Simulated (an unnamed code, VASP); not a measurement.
# CdAg: VASP beside the unnamed code

```
Cd Ag
1.0
     3.33000   -0.02498    0.00000
    -0.02498    3.33000    0.00000
     0.00000    0.00000    3.33000
Cd Ag
1 1
Direct
  0.50000 0.50000 0.50000
  0.00000 0.00000 0.00000
```

Change from the starting cell: xy shear strain of -1.5 %.

Alike in both runs: task single point; functional PBE; k mesh 10 × 10 × 10; occupations fermi-dirac, width 0.03 eV; no spin polarisation.

|  | VASP | unnamed code |
| --- | --- | --- |
| version | VASP 6.6.1 | unnamed code |
| potentials or method | VASP PAW PBE potentials, release 64 (Cd, Ag), cutoff 520 eV | all-electron LAPW, scalar-relativistic |

VASP gave:

| Property | Result |
| --- | --- |
| pressure (GPa) | 4.7 |
| largest component of the traceless stress (GPa) | 0.72 |

What did the unnamed code give for the same quantities?

Pressure (GPa): 4.3; largest component of the traceless stress (GPa): 0.70.

The unnamed code ran all-electron here, so the differences hold the error of VASP's frozen core and of both bases.
